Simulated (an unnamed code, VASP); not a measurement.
# InAs: VASP beside the unnamed code

One calculation is typed for both programs; each brings its own data sets. How far apart do they land? Of the first pair: The structure shown is the start of the unnamed-code relaxation below; VASP solves that cell, so the two are compared at the walk's first step.

Program: the unnamed code. Level of theory: plane waves, with VASP 6.6.1 beside it; PBEsol. Results are calculated unless marked as measured.

## Step 1: The structure

It takes space group R3m (No. 160, trigonal). The conventional cell has a = 4.132 Å, b = 4.132 Å, c = 10.748 Å, α = 90.00°, β = 90.00°, γ = 120.00°. Nearest to As lie 4 In at 2.57 to 2.62 Å. Nearest to In lie 4 As at 2.57 to 2.62 Å. Farther neighbours are not listed.

## Step 2: unnamed code: relaxation, PBEsol

The unnamed code runs on its PAW soft_1 files.

The two programs are compared at the cell with which this relaxation starts, whose forces are those of its first step.

Contents of input.yaml:

```yaml
crystal:
  lattice:
    - [0.1206061728, 3.0424043013, 3.0424043013]
    - [3.0424043013, 0.1206061728, 3.0424043013]
    - [3.0424043013, 3.0424043013, 0.1206061728]
  atoms:
    - { symbol: As, position: [0.7528867459, 0.7528867459, 0.7528867459] }
    - { symbol: In, position: [-0.0028867459, -0.0028867459, -0.0028867459] }
  conventional_axes: [[-1, 1, 0], [0, -1, 1], [1, 1, 1]]
kpoints:
  mp_grid: { grid: [12, 12, 12] }
hamiltonian:
  xc: pbesol
  pseudopotentials: { kind: paw, paw: { folder: soft_1 }, xc_functional: pbe }
scf:
  occupations: { method: methfessel_paxton, width: 0.2 }
output:
  forces: true
  stress: true
  eigenvalues: true
relax:
  adjacent_minimum: "off"
  f_tol: 0.001
  max_steps: 60
  cell: { stress_tol: 0.01, fix: [a, b, gamma] }
```

Launch:

```console
dft run input.yaml --threads 4 --pin off --max-ram 10240MiB --backend cpu --events-out ev --progress --plain --runs-dir out
```

Numbers of over 12 decimals in the logs are rounded to 6 here.

What it wrote:

```text
Engine: dft, aarch64-unknown-linux-gnu
Pseudopotentials: kind: paw
Pseudopotential: As, paw, valence charge 15, recommended cutoff 420 eV (normal), soft_1/As.paw
Pseudopotential: In, paw, valence charge 13, recommended cutoff 420 eV (normal), soft_1/In.paw
Functional definition: PBEsol
  exchange = pbesol_x
  correlation = pbesol_c
Crystal: 2 atoms, lattice volume = 52.975 Å³
Basis set: ecut = 420 eV, 1007 PW (Γ), exchange–correlation on 60×60×60 points (8 copies of the dense FFT grid, shifted against one another)
Bands: 18, of which v1, the nominal top of the filled ones, is band 14 counted from 1 (13 counted from 0)
Symmetry: 6 space group operations
Space group: R3m (ITA 160), of the structure as read, at distance tolerance 3.8e-5 Å
k-points: 189 of 1728 (time reversal used)
Non-local potential: As, projectors of the file, l = 0: 2, l = 1: 2, l = 2: 3, l = 3: 1
Non-local potential: In, projectors of the file, l = 0: 2, l = 1: 2, l = 2: 2, l = 3: 1
PAW form: soft (Blöchl's): semilocal exchange-correlation on the pseudo side does not see the compensation charge
PAW frozen core: As, regenerated for the run's functional, and the local potential with it (the file was generated under x = pbe(κ = 0.804, μ = 0.219515), c = pbe(β = 0.066725))
PAW frozen core: In, regenerated for the run's functional, and the local potential with it (the file was generated under x = pbe(κ = 0.804, μ = 0.219515), c = pbe(β = 0.066725))
PAW one-centre angular grid: As, 590 points (default); XC on 64 Gauss nodes
PAW one-centre angular grid: In, 590 points (default); XC on 64 Gauss nodes
Initial density: superposition of atomic densities (chi_scale 0.1, normalization cell, long waves kept (reshape's long-wave potential 0.00 eV rms))
Initial wavefunctions: pseudopotential atomic-orbital guess
Functional: x = pbesol(κ = 0.804, μ = 0.123457), c = pbesol(β = 0.046)
SCF iter   1: F=—  HF=-10338.925094 eV  |F-HF|=—  |Δ(HF+E_count)|=         —  Δρ=3.01e-2  dr2=3.94e-1  ethr=3.10e-3  ⟨swp⟩=5.3  Hψ=17444  notcnv=0
preconditioner: auto → none  [insulator: Δε(μ)=0.776 eV  Ē_g=14.857 eV  σ=0.200 eV  W_gap=0.62  n_scr=14 (ndim 8)  ℏωp=21.6 eV  f_vac=0.002  D(μ)=0.04/eV (n_scr^D=0)  ε∞_Penn≈3.1]
SCF iter   2: F=—  HF=-10338.837753 eV  |F-HF|=—  |Δ(HF+E_count)|=   8.73e-2  S|Δr|=    0.00e0  Δρ=1.36e-2  dr2=6.80e-2  ethr=1.41e-3  ⟨swp⟩=2.0  Hψ=5640  notcnv=0
SCF iter   3: F=—  HF=-10338.826905 eV  |F-HF|=—  |Δ(HF+E_count)|=   1.08e-2  S|Δr|=    0.00e0  Δρ=2.26e-3  dr2=5.53e-3  ethr=2.43e-4  ⟨swp⟩=3.0  Hψ=6264  notcnv=0
SCF iter   4: F=—  HF=-10338.824785 eV  |F-HF|=—  |Δ(HF+E_count)|=   2.12e-3  S|Δr|=    0.00e0  Δρ=6.68e-4  dr2=1.25e-4  ethr=1.98e-5  ⟨swp⟩=2.0  Hψ=6049  notcnv=0
SCF iter   5: F=—  HF=-10338.824806 eV  |F-HF|=—  |Δ(HF+E_count)|=   2.15e-5  S|Δr|=    0.00e0  Δρ=2.10e-4  dr2=8.71e-6  ethr=4.48e-7  ⟨swp⟩=3.0  Hψ=6046  notcnv=0
SCF iter   6: F=—  HF=-10338.824814 eV  |F-HF|=—  |Δ(HF+E_count)|=   8.01e-6  S|Δr|=    0.00e0  Δρ=4.71e-5  dr2=1.38e-6  ethr=3.11e-8  ⟨swp⟩=2.0  Hψ=5098  notcnv=0
SCF iter   7: F=-10338.824814 eV  HF=-10338.824814 eV  |F-HF|=7.35e-10  |Δ(HF+E_count)|=   5.39e-7  S|Δr|=    0.00e0  Δρ=5.64e-6  dr2=9.77e-9  ethr=3.57e-10  ⟨swp⟩=4.0  Hψ=17976  notcnv=0
SCF 1 converged in 7 iterations: F = -10338.824814 eV  dr2 = 9.77e-9
  greatest PAW one-centre occupation: 0.999 electrons in one spin orbital (limit 2), on the As atom at site 0 (counted from 0), in its partial waves of l = 2
relax step   1: F+E_penalty+E_count = -10338.82481373 eV  Δ(F+E_penalty+E_count) = +0.000e0 eV  max|allowed force component| = 7.411e-2 eV/Å  Δτ_max = 0.0000 Å  P = +4.027 GPa  Ω = 52.975 Å³  fix = [a, b, gamma]  reactions: a +5.804, b +5.804 GPa  (7 SCF iters, dr2 threshold 1.00e-7 eV, accepted)
[...]
relax step   2: F+E_penalty+E_count = -10338.82654144 eV  Δ(F+E_penalty+E_count) = -1.728e-3 eV  max|allowed force component| = 2.528e-2 eV/Å  Δτ_max = 0.0145 Å  P = +3.314 GPa  Ω = 53.414 Å³  energy of the carried Pulay correction = -6.119e-5 eV  fix = [a, b, gamma]  reactions: a +5.009, b +5.009 GPa  (5 SCF iters, dr2 threshold 2.00e-7 eV, accepted)
[...]
relax step   3: F+E_penalty+E_count = -10338.82672179 eV  Δ(F+E_penalty+E_count) = -1.804e-4 eV  max|allowed force component| = 5.860e-4 eV/Å  Δτ_max = 0.0035 Å  P = +3.458 GPa  Ω = 53.328 Å³  energy of the carried Pulay correction = -4.925e-5 eV  fix = [a, b, gamma]  reactions: a +5.186, b +5.186 GPa  (4 SCF iters, dr2 threshold 4.00e-8 eV, accepted)
[...]
relax step   4: F+E_penalty+E_count = -10338.82677023 eV  Δ(F+E_penalty+E_count) = -4.843e-5 eV  max|allowed force component| = 5.568e-4 eV/Å  Δτ_max = 0.0000 Å  P = +3.458 GPa  Ω = 53.328 Å³  fix = [a, b, gamma]  reactions: a +5.186, b +5.186 GPa  stress off target by 2.54e-3 GPa on what of the cell is left free  SCF on the basis re-selected at this cell (its energy is not comparable with the rows above)  (6 SCF iters)
basis re-selected at this cell: Δ(F+E_penalty+E_count) = -4.843e-5 eV, ΔP = +0.000 GPa vs the last step (what re-selecting the basis moved, of the pressure what is left beyond the Pulay correction that the steps carried, after the strain that the cell walked since its last selection, with what the two solves' SCF thresholds leave and, on support functions, any second-order correction that the steps lacked; it is no m [...]
SCF converged after 6 iterations
Stability not checked: this state was not tested for a lower state beside it, because cold or Methfessel-Paxton smearing, or corrected tetrahedra, fill the levels in a way that the test cannot read (fill_not_monotonic; see scf.lower_state_search)
Free energy (F): -10338.826770 eV
Harris-Foulkes:  -10338.826770 eV  (|F-HF|=0.00e0)
Internal energy: -10338.826967 eV  (E = F + TS)
E sigma→0 (E₀):  -10338.826819 eV
Entropy (-TS):   0.000197 eV (0.099 meV/atom)
Fermi energy:    8.238084 eV
Step filling:    the computed levels leave a gap of 0.0000 eV = 0.0 smearing widths at the electron count; against every level under it full and every level over it empty, smearing changes F+E_penalty+E_count by +0.069 meV and its σ→0 estimate by +0.020 meV
--- Per-component energies (eV) ---
  E_band       = -308.958560
  E_kinetic    = 318.347459
  E_local      = -3427.518933  (includes V_loc(G=0)·N_el)
  E_nonlocal   = -63.401893
  E_hartree    = 1709.488340
  E_xc         = -212.162622
  E_vxc        = -164.038967  (∫ρ·V_xc dr)
  E_paw        = -6109.633658  (= ΣΔE_a)
  E_vpaw       = -391.323033  (= ΣTr[D̂ρ^β])
  E_aug_tail   = 0.000127  (compensation charges beyond the density's cutoff)
  E_ewald      = -2555.148121
  E_core_change = 1.202334  (= ΣΔE_core)
  E_smearing   = 0.000197  (= −TS)
  E_closure    = 0.000000  (closes the sum)
  Σ components = -10338.826770   (vs F -10338.826770, Δ=0.00e0)
--- Forces (eV/Å), atoms counted from 1 ---
  atom   1  As     0.00055678     0.00055678     0.00055678
  atom   2  In    -0.00055676    -0.00055676    -0.00055676
  max |Σ_I F_I| component: 1.93e-8 eV/Å
--- Stress (GPa, compression-positive) ---
        3.457905      -1.727683      -1.727683
       -1.727683       3.457905      -1.727683
       -1.727683      -1.727683       3.457905
  P = ⅓ Tr σ = 3.4579 GPa (34.579 kbar)
--- Band table (eV; the first three rows and the last of 189) ---
  k-point 0: bands = [... 10 lower, -4.1003, 7.5947, 7.8538, 8.2083, 8.2083, 11.6017, 12.1550, 12.1550]
  k-point 1: bands = [... 10 lower, -4.0188, 6.7991, 7.6444, 8.1022, 8.8057, 11.8142, 12.1104, 12.2868]
  k-point 2: bands = [... 10 lower, -3.7836, 5.5714, 7.3919, 7.8465, 9.1477, 12.0484, 12.5618, 12.5755]
  k-point 188: bands = [... 10 lower, -2.7148, 1.8425, 7.2720, 7.2720, 9.5633, 13.0161, 13.0161, 14.9027]
--- Relaxed structure (3 steps of the walk, 3 accepted, 1 SCFs on fresh bases) ---
  F+E_penalty+E_count = -10338.82677023 eV   max|allowed force component| = 5.568e-4 eV/Å   (the final SCF, on the basis selected at the relaxed cell)
  cell:  # Å, volume = 53.3284 Å³
    - [0.134405, 3.056203, 3.056203]
    - [3.056203, 0.134405, 3.056203]
    - [3.056203, 3.056203, 0.134405]
  atoms:
    - { symbol: As, position: [0.753911, 0.753911, 0.753911] }
    - { symbol: In, position: [-0.00391068, -0.00391068, -0.00391068] }
```

Run time: 16 s. Hardware: 4 threads of Arm Neoverse V2, shared host; peak memory 0.53 GiB.

Reading the cycles: dr2 is the Hartree energy of the density residual (eV), the measure of convergence; HF is the Harris–Foulkes estimate of the energy, which meets the free energy F at convergence.

## Step 3: VASP: single point, PBEsol, start cell, pair 1

The same cell, functional, mesh and smearing now go to VASP, with its own data sets.

Lines of VASP's logs that name or quote its potential files are left out.

Contents of INCAR:

```
SYSTEM = InAs
PREC = Accurate
ENCUT = 400
EDIFF = 1E-06
NELM = 120
ISMEAR = 1
SIGMA = 0.2
LREAL = .FALSE.
ALGO = Normal
GGA = PS
NBANDS = 15
LORBIT = 11
LWAVE = .FALSE.
LCHARG = .FALSE.
ISIF = 2
LASPH = .TRUE.
GGA_COMPAT = .FALSE.
KPAR = 2
```

Contents of POSCAR:

```
InAs
1.0
    0.1206060000      3.0424040000      3.0424040000
    3.0424040000      0.1206060000      3.0424040000
    3.0424040000      3.0424040000      0.1206060000
As In
1 1
Direct
    0.7528869146      0.7528869146      0.7528869146
    0.9971133272      0.9971133272      0.9971133272
```

Contents of KPOINTS:

```
Automatic mesh
0
Gamma
12 12 12
0 0 0
```

Potentials, in the order of the species: As and In_d (PBE family, release 64).

Launch:

```console
mpirun -np 2 vasp_std
```

What it wrote:

```text
[banner, memory and clock lines left out]
running    2 mpi-ranks, on    1 nodes
 distrk:  each k-point on    1 cores,    2 groups
 distr:  one band on    1 cores,    1 groups

 POSCAR found type information on POSCAR AsIn
 POSCAR found :  2 types and       2 ions
|                                                                             |
|               ----> ADVICE to this user running VASP <----                  |
|                                                                             |
|     You enforced a specific xc type in the INCAR file but a different       |
|     [... a line on the potential file left out ...]
|     I HOPE YOU KNOW WHAT YOU ARE DOING!                                     |
|                                                                             |

 LDA part: xc-table for (Slater+PW92), standard interpolation
 POSCAR, INCAR and KPOINTS ok, starting setup
 FFT: planning ... GRIDC
 FFT: planning ... GRID_SOFT
 FFT: planning ... GRID
 WAVECAR not read
 entering main loop
       N       E                     dE             d eps       ncg     rms          rms(c)
DAV:   1     0.103913794164E+03    0.10391E+03   -0.72304E+03  5727   0.109E+03
DAV:   2    -0.196254818836E+01   -0.10588E+03   -0.10212E+03  6153   0.276E+02
DAV:   3    -0.857321287414E+01   -0.66107E+01   -0.65803E+01  7378   0.739E+01
DAV:   4    -0.872780009964E+01   -0.15459E+00   -0.15456E+00  6870   0.125E+01
DAV:   5    -0.873433525553E+01   -0.65352E-02   -0.65350E-02  8412   0.217E+00    0.479E+00
DAV:   6    -0.845385151580E+01    0.28048E+00   -0.41110E-01  8935   0.127E+01    0.263E+00
DAV:   7    -0.841703339999E+01    0.36818E-01   -0.12616E-01  7972   0.383E+00    0.706E-01
DAV:   8    -0.841537805686E+01    0.16553E-02   -0.14977E-02  7232   0.149E+00    0.237E-01
DAV:   9    -0.841555349868E+01   -0.17544E-03   -0.94136E-04  7113   0.267E-01    0.128E-01
DAV:  10    -0.841562472476E+01   -0.71226E-04   -0.15812E-04  8208   0.212E-01    0.702E-02
DAV:  11    -0.841564381154E+01   -0.19087E-04   -0.57510E-05  6974   0.125E-01    0.420E-02
DAV:  12    -0.841564241911E+01    0.13924E-05   -0.69326E-06  7228   0.360E-02    0.538E-03
DAV:  13    -0.841564250499E+01   -0.85876E-07   -0.14299E-06  6228   0.685E-03
   1 F= -.84156425E+01 E0= -.84157116E+01  d E =0.207223E-03
```

(Continued in part 2 of 2.)

[Lines on the potential files, build, host, timing and source positions are cut from VASP's logs without a mark.]

[Logs are printed without paths, hosts, clocks, repeated set-up lines and the standing remarks that a program may print on its own settings, such as how far it seeks lower states.]

[Hosts, paths, dates, database ids (printed as entryN), source tags and the programs' standing remarks are cut or masked in the printed files.]

[VASP runs that did not converge can be left out without a line of their own.]
